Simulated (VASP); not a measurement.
# How k-mesh and number of MPI ranks change a VASP run on Ga2O3

Aim: find what the k-mesh and number of MPI ranks change for Ga2O3, and what they cost. The series runs use LDA. The k-mesh tried: 2 1 2; 3 2 3; 4 2 4; 5 3 5; 7 4 7; 9 5 9; 11 6 11; 14 7 14. The number of MPI ranks tried: 1 ranks; 2 ranks; 4 ranks; 8 ranks. The start is a cell from a database of measured crystal structures.

Main program and level: VASP 6.6.1; LDA; plane waves and PAW (Ga_d, O).

### 1. Starting point

It takes space group C2/m (No. 12, monoclinic). The conventional cell has a = 12.214 Å, b = 3.037 Å, c = 5.798 Å, α = 90.00°, β = 103.83°, γ = 90.00°. Ga has 4 O at 1.83 to 1.86 Å nearest. Nearest to Ga lie 6 O at 1.94 to 2.07 Å. O has 3 Ga at 1.83 to 1.94 Å nearest. O has 4 Ga at 1.86 to 2.07 Å nearest. Nearest to O lie 3 Ga at 1.83 to 1.94 Å. Farther neighbours and most contacts between anions are not listed.

### 2. K-mesh: 2 1 2

The sum over the zone converges with the mesh, fast for insulators and slowly for metals. LDA, the lowest rung, knows the local density alone.

Contents of INCAR:

```
SYSTEM = Ga2O3
PREC = Accurate
ENCUT = 520
EDIFF = 1E-06
NELM = 100
ISMEAR = -1
SIGMA = 0.05
LREAL = .FALSE.
ALGO = Normal
GGA = CA
NBANDS = 54
LORBIT = 11
LWAVE = .FALSE.
LCHARG = .FALSE.
NCORE = 8
ISIF = 2
```

Contents of POSCAR:

```
Ga2O3
1.0
    0.0000000000      3.0371000000      0.0000000000
   -1.3859888959      0.0000000000      5.6300087380
    6.1070000000     -1.5185500000      0.0000000000
Ga O
4 6
Direct
    0.0905000000      0.7946000000      0.1810000000
    0.9095000000      0.2054000000      0.8190000000
    0.6586600000      0.3140200000      0.3173200000
    0.3413400000      0.6859800000      0.6826800000
    0.1645000000      0.1098000000      0.3290000000
    0.8355000000      0.8902000000      0.6710000000
    0.1733000000      0.5632000000      0.3466000000
    0.8267000000      0.4368000000      0.6534000000
    0.4959000000      0.2566000000      0.9918000000
    0.5041000000      0.7434000000      0.0082000000
```

Contents of KPOINTS:

```
Automatic mesh
0
Gamma
2 1 2
0 0 0
```

PAW data sets: Ga_d and O (PBE family, release 64).

Started as:

```
$ mpirun -np 8 vasp_std
```

What it wrote:

```text
[banner, memory and clock lines left out]
running    8 mpi-ranks, on    1 nodes
 distrk:  each k-point on    8 cores,    1 groups
 distr:  one band on    8 cores,    1 groups

 POSCAR found type information on POSCAR GaO
 POSCAR found :  2 types and      10 ions
|                                                                             |
|           W    W    AA    RRRRR   N    N  II  N    N   GGGG   !!!           |
|           W    W   A  A   R    R  NN   N  II  NN   N  G    G  !!!           |
|           W    W  A    A  R    R  N N  N  II  N N  N  G       !!!           |
|           W WW W  AAAAAA  RRRRR   N  N N  II  N  N N  G  GGG   !            |
|           WW  WW  A    A  R   R   N   NN  II  N   NN  G    G                |
|           W    W  A    A  R    R  N    N  II  N    N   GGGG   !!!           |
|                                                                             |
|     For optimal performance we recommend to set                             |
|       NCORE = 2 up to number-of-cores-per-socket                            |
|     NCORE specifies how many cores store one orbital (NPAR=cpu/NCORE).      |
|     This setting can greatly improve the performance of VASP for DFT.       |
|     The default, NCORE=1 might be grossly inefficient on modern             |
|     multi-core architectures or massively parallel machines. Do your        |
|     Unfortunately you need to use the default for GW and RPA                |
|     calculations (for HF NCORE is supported but not extensively tested      |
|     yet).                                                                   |
|                                                                             |

|                                                                             |
|               ----> ADVICE to this user running VASP <----                  |
|                                                                             |
|     You enforced a specific xc type in the INCAR file but a different       |
|     [... a line on the potential file left out ...]
|     I HOPE YOU KNOW WHAT YOU ARE DOING!                                     |
|                                                                             |

 LDA part: xc-table for (Slater(with rela. corr.)+CA(PZ))
 , standard interpolation
 POSCAR, INCAR and KPOINTS ok, starting setup
 FFT: planning ... GRIDC
 FFT: planning ... GRID_SOFT
 FFT: planning ... GRID
 WAVECAR not read
 entering main loop
       N       E                     dE             d eps       ncg     rms          rms(c)
DAV:   1     0.120975805083E+04    0.12098E+04   -0.40020E+04   382   0.298E+03
DAV:   2     0.192582655150E+03   -0.10172E+04   -0.95427E+03   332   0.815E+02
DAV:   3    -0.552365640490E+02   -0.24782E+03   -0.24154E+03   380   0.264E+02
DAV:   4    -0.749969857208E+02   -0.19760E+02   -0.19565E+02   392   0.811E+01
DAV:   5    -0.757469158604E+02   -0.74993E+00   -0.74604E+00   408   0.163E+01    0.168E+01
DAV:   6    -0.666704800965E+02    0.90764E+01   -0.30718E+01   618   0.654E+01    0.484E+00
DAV:   7    -0.667217438205E+02   -0.51264E-01   -0.32882E+00   348   0.952E+00    0.347E+00
DAV:   8    -0.666115175412E+02    0.11023E+00   -0.68155E-01   480   0.636E+00    0.145E+00
DAV:   9    -0.665675376441E+02    0.43980E-01   -0.17520E-01   488   0.470E+00    0.270E-01
DAV:  10    -0.665686296014E+02   -0.10920E-02   -0.24194E-02   436   0.115E+00    0.118E-01
DAV:  11    -0.665687400046E+02   -0.11040E-03   -0.22075E-03   416   0.498E-01    0.622E-02
DAV:  12    -0.665687188715E+02    0.21133E-04   -0.51154E-04   452   0.393E-01    0.168E-02
DAV:  13    -0.665687187563E+02    0.11518E-06   -0.72217E-05   440   0.852E-02    0.585E-03
DAV:  14    -0.665687204785E+02   -0.17221E-05   -0.17385E-05   406   0.325E-02    0.751E-03
DAV:  15    -0.665687195199E+02    0.95860E-06   -0.34689E-06   320   0.283E-02
   1 F= -.66568720E+02 E0= -.66568720E+02  d E =-.178355E-09
```

It took 2.4 s on 8 MPI ranks of Intel Xeon 6975P-C (Granite Rapids), shared host; peak memory 0.89 GiB.

Lines that name or quote the potential files are left out of all logs, and their timing lines are given in words.

From OUTCAR (step 2):

```text
ion  position               nearest neighbor table
   1  0.090  0.795  0.181-  10 1.83  10 1.83   5 1.83   7 1.86
   2  0.910  0.205  0.819-   9 1.83   9 1.83   6 1.83   8 1.86
   3  0.659  0.314  0.317-   9 1.94   5 1.94   5 1.94   8 2.01   7 2.07   7 2.07
   4  0.341  0.686  0.683-  10 1.94   6 1.94   6 1.94   7 2.01   8 2.07   8 2.07
   5  0.164  0.110  0.329-   1 1.83   3 1.94   3 1.94
   6  0.836  0.890  0.671-   2 1.83   4 1.94   4 1.94
   7  0.173  0.563  0.347-   1 1.86   4 2.01   3 2.07   3 2.07
   8  0.827  0.437  0.653-   2 1.86   3 2.01   4 2.07   4 2.07
   9  0.496  0.257  0.992-   2 1.83   2 1.83   3 1.94
  10  0.504  0.743  0.008-   1 1.83   1 1.83   4 1.94

  LATTYP: Found a base centered monoclinic cell.
 ALAT       =    12.2140000000
 B/A-ratio  =     0.2486572785
 C/A-ratio  =     0.4747093499
 COS(beta)  =    -0.2390419096

 Subroutine GETGRP returns: Found  4 space group operations
 (whereof  4 operations were pure point group operations)

The static configuration has the point symmetry C_2h.

 Found      3 irreducible k-points:

   k-points           NKPTS =      3   k-points in BZ     NKDIM =      3   number of bands    NBANDS=     54

   dimension x,y,z NGX =    24 NGY =   48 NGZ =   48
   dimension x,y,z NGXF=    48 NGYF=   96 NGZF=   96

   ENCUT  =  520.0 eV  38.22 Ry    6.18 a.u.   5.65 10.78 11.70*2*pi/ulx,y,z

   NELECT =      88.0000    total number of electrons

 k-points in reciprocal lattice and weights: Automatic mesh
   0.00000000  0.00000000  0.00000000       0.250
   0.50000000  0.00000000  0.00000000       0.500
   0.00000000  0.00000000  0.50000000       0.250

 average (electrostatic) potential at core
       1 -64.1599       2 -64.1599       3 -63.9161       4 -63.9161       5 -69.2991
       6 -69.2991       7 -69.7318       8 -69.7318       9 -69.7443      10 -69.7443

 E-fermi :   4.8052

 k-point     1 :       0.0000    0.0000    0.0000
  band No.  band energies     occupation
    ...
     40       3.0516      2.00000
     41       3.0657      2.00000
     42       3.1954      2.00000
     43       3.3825      2.00000
     44       3.6520      2.00000
     45       5.9255      0.00000
     46       9.1223      0.00000
     47      10.0930      0.00000
     48      10.2314      0.00000
     49      11.1856      0.00000
    ...

 k-point     2 :       0.5000    0.0000    0.0000
  band No.  band energies     occupation
    ...
     40       2.3815      2.00000
     41       2.9429      2.00000
     42       2.9765      2.00000
     43       3.2166      2.00000
     44       3.5147      2.00000
     45       9.0229      0.00000
     46       9.9443      0.00000
     47      10.6778      0.00000
     48      10.9081      0.00000
     49      11.4927      0.00000
    ...

 k-point     3 :       0.0000    0.0000    0.5000
  band No.  band energies     occupation
    ...
     40       2.5774      2.00000
     41       3.0556      2.00000
     42       3.0599      2.00000
     43       3.2572      2.00000
     44       3.4963      2.00000
     45       8.0713      0.00000
     46       8.3445      0.00000
     47       9.1508      0.00000
     48      10.0335      0.00000
     49      11.4234      0.00000
    ...

  Total       -4.9127784      1.2974002      1.3271814      0.0000000      0.0000000     -1.8368922
  in kB      -75.3774908     19.9062043     20.3631425      0.0000000      0.0000000    -28.1837105
  external PRESSURE =     -11.7027147 kB  Pullay stress =       0.0000000 kB

  energy-cutoff  :      520.00
  volume of cell :      104.42
      direct lattice vectors                 reciprocal lattice vectors
     0.000000000  3.037100000  0.000000000     0.081873260  0.329261467  0.020155462
    -1.385988896  0.000000000  5.630008738     0.000000000  0.000000000  0.177619618
     6.107000000 -1.518550000  0.000000000     0.163746520  0.000000000  0.040310925

 POSITION                                       TOTAL-FORCE (eV/Angst)
 -----------------------------------------------------------------------------------
      0.00406      0.00000      4.47360         0.081844     -0.000000      0.155221
      4.71695      1.51855      1.15640        -0.081844      0.000000     -0.155221
      1.50265      1.51855      1.76794         0.075731      0.000000      0.055605
      3.21837      0.00000      3.86207        -0.075731     -0.000000     -0.055605
      1.85702     -0.00000      0.61817        -0.176977      0.000000     -0.323571
      2.86399      1.51855      5.01183         0.176977     -0.000000      0.323571
      1.33610     -0.00000      3.17082         0.366925     -0.000000      0.268191
      3.38491      1.51855      2.45919        -0.366925      0.000000     -0.268191
      5.70128      0.00000      1.44466         0.049764     -0.000000     -0.057897
     -0.98027      1.51855      4.18535        -0.049764      0.000000      0.057897
 -----------------------------------------------------------------------------------
    total drift:                                0.000000     -0.000000     -0.000000

  FREE ENERGIE OF THE ION-ELECTRON SYSTEM (eV)
  ---------------------------------------------------
  free  energy   TOTEN  =       -66.5687195199 eV

  energy  without entropy=      -66.5687195197  energy(sigma->0) =      -66.56871952

 total charge
# of ion       s       p       d       tot
------------------------------------------
    1        0.710   0.885  10.292  11.886
    2        0.710   0.885  10.292  11.886
    3        0.648   0.735  10.268  11.651
    4        0.648   0.735  10.268  11.651
    5        1.523   3.533   0.000   5.055
    6        1.523   3.533   0.000   5.055
    7        1.530   3.520   0.000   5.050
    8        1.530   3.520   0.000   5.050
    9        1.525   3.552   0.000   5.077
   10        1.525   3.552   0.000   5.077
--------------------------------------------------
tot         11.871  24.448  41.119  77.438
```

The gap is read on the k-mesh alone, so it is an upper bound where the band edges lie off the mesh. Spin-orbit coupling is off here; it would split degenerate levels. The PAW data sets were made with PBE, though LDA sets exist; this is a small mismatch.

Numbers from this step:

- electronic steps: 15
- electrons: 88
- bands: 54
- irreducible k points: 3
- symmetry operations: 4
- free energy (TOTEN): -66.5687 eV
- Fermi energy: 4.805 eV
- pressure: -1.170 GPa
- metallic: no
- valence top at k: 0, 0, 0
- conduction bottom at k: 0, 0, 0
- least direct gap at k: 0, 0, 0
- gap on the k-mesh: 2.274 eV
- least direct gap on the k-mesh: 2.274 eV

The series starts at -6.6569 eV an atom and -1.17 GPa, after 15 cycles in 2.4 s.

### 3. K-mesh: 3 2 3

Changes to INCAR since step 2:

```diff
@@ -14,3 +14,4 @@
 LCHARG = .FALSE.
-NCORE = 8
+KPAR = 2
+NCORE = 4
 ISIF = 2
```

POSCAR is that of step 2.

Contents of KPOINTS:

```
Automatic mesh
0
Gamma
3 2 3
0 0 0
```

Started as:

```
$ mpirun -np 8 vasp_std
```

What it wrote:

```text
[banner, memory and clock lines left out]
running    8 mpi-ranks, on    1 nodes
[...]
[... a notice as in an earlier step ...]

 LDA part: xc-table for (Slater(with rela. corr.)+CA(PZ))
 , standard interpolation
 POSCAR, INCAR and KPOINTS ok, starting setup
[...]
entering main loop
       N       E                     dE             d eps       ncg     rms          rms(c)
DAV:   1     0.119840905160E+04    0.11984E+04   -0.40260E+04  1010   0.299E+03
DAV:   2     0.181109853298E+03   -0.10173E+04   -0.95889E+03   896   0.798E+02
DAV:   3    -0.572723384643E+02   -0.23838E+03   -0.23076E+03  1012   0.258E+02
DAV:   4    -0.762066877399E+02   -0.18934E+02   -0.18737E+02  1056   0.790E+01
[...]
DAV:  13    -0.684805947671E+02    0.15770E-05   -0.89731E-05  1234   0.842E-02    0.547E-03
DAV:  14    -0.684805962852E+02   -0.15181E-05   -0.16344E-05  1072   0.577E-02    0.765E-03
DAV:  15    -0.684805955440E+02    0.74120E-06   -0.18861E-06   610   0.204E-02
   1 F= -.68480596E+02 E0= -.68480596E+02  d E =-.109171E-09
```

It took 4.6 s on 8 MPI ranks; peak memory 1.1 GiB.

Parts of OUTCAR (step 3):

```text
  Total       -2.1213386     -1.1592330     -2.1002468      0.0000000      0.0000000     -0.1000237
  in kB      -32.5480134    -17.7862839    -32.2244000      0.0000000      0.0000000     -1.5346791
  external PRESSURE =     -27.5195658 kB  Pullay stress =       0.0000000 kB

 POSITION                                       TOTAL-FORCE (eV/Angst)
 -----------------------------------------------------------------------------------
      0.00406      0.00000      4.47360         0.048577      0.000000      0.065067
      4.71695      1.51855      1.15640        -0.048577      0.000000     -0.065067
      1.50265      1.51855      1.76794        -0.013645      0.000000      0.038408
      3.21837      0.00000      3.86207         0.013645      0.000000     -0.038408
      1.85702     -0.00000      0.61817        -0.053442      0.000000     -0.055799
      2.86399      1.51855      5.01183         0.053442      0.000000      0.055799
      1.33610     -0.00000      3.17082         0.065258      0.000000     -0.026285
      3.38491      1.51855      2.45919        -0.065258      0.000000      0.026285
      5.70128      0.00000      1.44466         0.088882      0.000000     -0.005284
     -0.98027      1.51855      4.18535        -0.088882     -0.000000      0.005284
 -----------------------------------------------------------------------------------
    total drift:                                0.000000     -0.000000     -0.000000

  FREE ENERGIE OF THE ION-ELECTRON SYSTEM (eV)
  ---------------------------------------------------
  free  energy   TOTEN  =       -68.4805955440 eV

  energy  without entropy=      -68.4805955439  energy(sigma->0) =      -68.48059554

[... 1 part as in an earlier step ...]

[... 2 further parts left out ...]
[key lines of the parts left out:]
E-fermi :   4.6487
```

Against the run before the energy moves by -191.19 meV an atom and the pressure by -1.58 GPa, after 15 cycles in 4.6 s.

### 4. K-mesh: 4 2 4

Changes to INCAR since step 3:

```diff
@@ -14,4 +14,4 @@
 LCHARG = .FALSE.
-KPAR = 2
-NCORE = 4
+KPAR = 4
+NCORE = 2
 ISIF = 2
```

POSCAR is that of step 3.

Contents of KPOINTS:

```
Automatic mesh
0
Gamma
4 2 4
0 0 0
```

Started as:

```
$ mpirun -np 8 vasp_std
```

What it wrote:

```text
[banner, memory and clock lines left out]
running    8 mpi-ranks, on    1 nodes
[...]
[... a notice as in an earlier step ...]

 LDA part: xc-table for (Slater(with rela. corr.)+CA(PZ))
 , standard interpolation
 POSCAR, INCAR and KPOINTS ok, starting setup
[...]
entering main loop
       N       E                     dE             d eps       ncg     rms          rms(c)
DAV:   1     0.121904355983E+04    0.12190E+04   -0.40100E+04  1710   0.301E+03
DAV:   2     0.190500166191E+03   -0.10285E+04   -0.97361E+03  1592   0.815E+02
DAV:   3    -0.555363069325E+02   -0.24604E+03   -0.23957E+03  1756   0.262E+02
DAV:   4    -0.761909236392E+02   -0.20655E+02   -0.20419E+02  1890   0.818E+01
[...]
DAV:  13    -0.685715698420E+02    0.81422E-06   -0.85916E-05  2074   0.782E-02    0.588E-03
DAV:  14    -0.685715712131E+02   -0.13711E-05   -0.14273E-05  1758   0.555E-02    0.743E-03
DAV:  15    -0.685715705284E+02    0.68465E-06   -0.19713E-06  1102   0.201E-02
   1 F= -.68571571E+02 E0= -.68571571E+02  d E =-.967995E-10
```

Run time: 7.2 s. Hardware: 8 MPI ranks; peak memory 1.3 GiB; 43 s of CPU time.

OUTCAR, selected parts (step 4):

```text
  Total       -1.8712994     -1.6265019     -2.0209463      0.0000000      0.0000000     -0.0566332
  in kB      -28.7116256    -24.9556612    -31.0076804      0.0000000      0.0000000     -0.8689309
  external PRESSURE =     -28.2249891 kB  Pullay stress =       0.0000000 kB

 POSITION                                       TOTAL-FORCE (eV/Angst)
 -----------------------------------------------------------------------------------
      0.00406      0.00000      4.47360         0.041403      0.000000      0.058566
      4.71695      1.51855      1.15640        -0.041403     -0.000000     -0.058566
      1.50265      1.51855      1.76794        -0.011419      0.000000      0.043642
      3.21837      0.00000      3.86207         0.011419      0.000000     -0.043642
      1.85702     -0.00000      0.61817        -0.043738      0.000000     -0.050257
      2.86399      1.51855      5.01183         0.043738     -0.000000      0.050257
      1.33610     -0.00000      3.17082         0.058585     -0.000000     -0.037632
      3.38491      1.51855      2.45919        -0.058585      0.000000      0.037632
      5.70128      0.00000      1.44466         0.075740      0.000000     -0.004017
     -0.98027      1.51855      4.18535        -0.075740      0.000000      0.004017
 -----------------------------------------------------------------------------------
    total drift:                                0.000000     -0.000000     -0.000000

  FREE ENERGIE OF THE ION-ELECTRON SYSTEM (eV)
  ---------------------------------------------------
  free  energy   TOTEN  =       -68.5715705284 eV

  energy  without entropy=      -68.5715705283  energy(sigma->0) =      -68.57157053

[... 1 part as in an earlier step ...]

[... 2 further parts left out ...]
[key lines of the parts left out:]
E-fermi :   4.6447
```

Against the run before the energy moves by -9.10 meV an atom and the pressure by -0.07 GPa, after 15 cycles in 7.2 s.

(Continued in part 2 of 3.)

[Lines on the potential files, build, host, timing and source positions are cut from VASP's logs without a mark.]

[Logs are printed without paths, hosts, clocks, repeated set-up lines and the standing remarks that a program may print on its own settings, such as how far it seeks lower states.]

[Hosts, paths, dates, database ids (printed as entryN), source tags and the programs' standing remarks are cut or masked in the printed files.]

[A measured line is paired with the nearest computed mode of its activity, which favours agreement.]

[In band tables of VASP the shares of atoms and orbitals are scaled to a sum of 1 inside the atoms' spheres.]
